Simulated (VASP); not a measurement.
The system is CuAs2.

```
As Cu
1.0
    -2.13338    2.13338    3.03308
     2.13338   -2.13338    3.03308
     2.13338    2.13338   -3.03308
As Cu
2 1
Direct
  0.25000 0.75000 0.50000
  0.75000 0.25000 0.50000
  0.00000 0.00000 0.00000
```

The cell comes from a database or a generator and needn't be the stable form of this composition.

```yaml
Program: VASP 6.6.1
Task: relaxation of cell and atoms
Functional: r2SCAN
Dispersion: rVV10
Potentials_or_basis: VASP PAW PBE potentials, release 64 (As, Cu)
Cutoff: 600 eV
k_mesh: 9 × 9 × 9
Occupations: gaussian, width 0.05 eV
Spin: no spin polarisation
```

At the start: pressure -2.6 GPa; volume 18.41 Å³/atom.

Q: How do energy, volume and symmetry change on relaxing?

A: Over 13 steps the energy falls by 7.9 meV/atom and the volume is 17.87 Å³/atom (-2.9 %); space group I4/mmm (No. 139, to 0.05 Å).

The path:
```
step  energy change (eV)  largest force (eV/Å)  pressure (GPa)  volume (Å³)
   1              0.0000                0.0000           -2.58        55.22
   2             -0.0088                0.0000            1.64        52.88
   3             -0.0127                0.0000            0.01        53.69
   4             -0.0127                0.0000            0.05        53.66
   5             -0.0133                0.0000            0.01        53.65
   6             -0.0166                0.0000            0.05        53.61
   7             -0.0219                0.0000            0.12        53.52
   8             -0.0224                0.0000            0.52        53.31
   9             -0.0229                0.0000            0.51        53.35
  10             -0.0232                0.0000            0.33        53.44
  11             -0.0234                0.0000            0.37        53.41
  12             -0.0236                0.0000           -0.16        53.71
  13             -0.0237                0.0000            0.02        53.60
```

Final structure:
```xyz
3
Lattice="-2.0743 2.0743 3.1146 2.0743 -2.0743 3.1146 2.0743 2.0743 -3.1146" Properties=species:S:1:pos:R:3 pbc="T T T"
As    2.0743    0.0000    1.5573
As    0.0000    2.0743    1.5573
Cu    0.0000    0.0000    0.0000
```

Caveat: the PAW data sets were made with another functional, which shifts forces and pressure a little; pairwise dispersion overbinds metals, which lowers pressure and volume.

Cost: the VASP run behind this (3 atoms in its input) took 33 min (wall time) on one MPI rank of Intel Xeon Platinum 8488C (Sapphire Rapids). The command was `mpirun -np 1 vasp_std > vasp.out`. The host was shared, so the time is rough.
